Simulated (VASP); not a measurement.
# La2O3: optical spectrum

Aim: the dielectric function of La2O3 for independent particles, and its static limit with local fields. The cell has space group P-3m1, a computed entry that need not be the common form of this compound. The start is a computed cell from the Materials Project.

Main program and level: VASP 6.6.1; PBE; plane waves and PAW (La, O), in the first sound run; inputs show where later runs differ.

## 1. The structure

The structure is trigonal, space group P-3m1 (No. 164). The conventional cell has a = 3.931 Å, b = 3.931 Å, c = 6.112 Å, α = 90.00°, β = 90.00°, γ = 120.00°. Nearest to La lie 7 O at 2.36 to 2.72 Å. Nearest to O lie 6 La at 2.72 Å. O has 4 La at 2.36 to 2.44 Å nearest. Farther neighbours and most contacts between anions are not listed.

Structure file:

```xyz
5
Lattice="3.9308 0.0000 0.0000 -1.9654 3.4042 0.0000 0.0000 0.0000 6.1120" Properties=species:S:1:pos:R:3 pbc="T T T"
La    0.0000    2.2694    1.5050
La    1.9654    1.1347    4.6070
O     0.0000    0.0000    0.0000
O     0.0000    2.2694    3.9477
O     1.9654    1.1347    2.1643
```

## 2. Ground state

The ground state comes first.

Contents of INCAR:

```
SYSTEM = La2O3
PREC = Accurate
ENCUT = 520
EDIFF = 1E-07
NELM = 100
ISMEAR = 0
SIGMA = 0.05
LREAL = .FALSE.
ALGO = Normal
GGA = PE
NBANDS = 26
LASPH = .TRUE.
LORBIT = 11
LWAVE = .FALSE.
LCHARG = .FALSE.
KPAR = 4
```

Contents of POSCAR:

```
La2O3
1.0
    3.9307778780      0.0000000000      0.0000000000
   -1.9653889390      3.4041534990      0.0000000000
    0.0000000000      0.0000000000      6.1119535200
La O
2 3
Direct
    0.3333333333      0.6666666667      0.2462356800
    0.6666666667      0.3333333333      0.7537643200
    0.0000000000      0.0000000000      0.0000000000
    0.3333333333      0.6666666667      0.6458906500
    0.6666666667      0.3333333333      0.3541093500
```

Contents of KPOINTS:

```
Automatic mesh
0
Gamma
7 7 4
0 0 0
```

PAW data sets: La and O (PBE family, release 64).

The run is started by

```sh
$ mpirun -np 4 vasp_std
```

Planned after this: spectrum; static response with local fields; spectrum at r2SCAN. Settings of the main run: PAW datasets (La, O), PAW release PBE 64, 9×9×5 k-mesh, ENCUT 520 eV, ISMEAR 0, SIGMA 0.05 eV.

Before running: what should come out for the results at each level?

Local fields, and the bands above those summed, take the mean static value from 4.82 to 4.78. Excitons and quasiparticle shifts are absent, so the onset can't be set against measurement and its shape can differ. Spin-orbit coupling is left out; with La in the cell it can split or shift band edges, by an amount that depends on which atoms form them and isn't tested here.

```
PBE, independent particles    : eps xx at zero frequency 4.85, centre of weight of eps2 xx, over the range kept, at 11.94 eV, mesh 9×9×5
r2SCAN, independent particles : eps xx at zero frequency 4.41, centre of weight of eps2 xx, over the range kept, at 12.71 eV, mesh 9×9×5
PBE, with local fields        : eps 4.81, 4.81, 4.71
```

Measured cost of this study's runs, whether or not they are used above (VASP, La2O3, 5 atoms, cutoff 520 eV), all on 4 MPI ranks of Intel Xeon 6975P-C (Granite Rapids), shared host:

| run | level | k-mesh | wall time |
| --- | --- | --- | --- |
| SCF | PBE | 7×7×4 | 16 s |
| SCF and optical response | PBE | 9×9×5 | 41 s |
| dielectric response | PBE | 9×9×5 | 7.8 min |
| SCF and optical response | r2SCAN | 9×9×5 | 2.4 min |

[Lines on the potential files, build, host, timing and source positions are cut from VASP's logs without a mark.]

[Logs are printed without paths, hosts, clocks, repeated set-up lines and the standing remarks that a program may print on its own settings, such as how far it seeks lower states.]

[Hosts, paths, dates, database ids (printed as entryN), source tags and the programs' standing remarks are cut or masked in the printed files.]
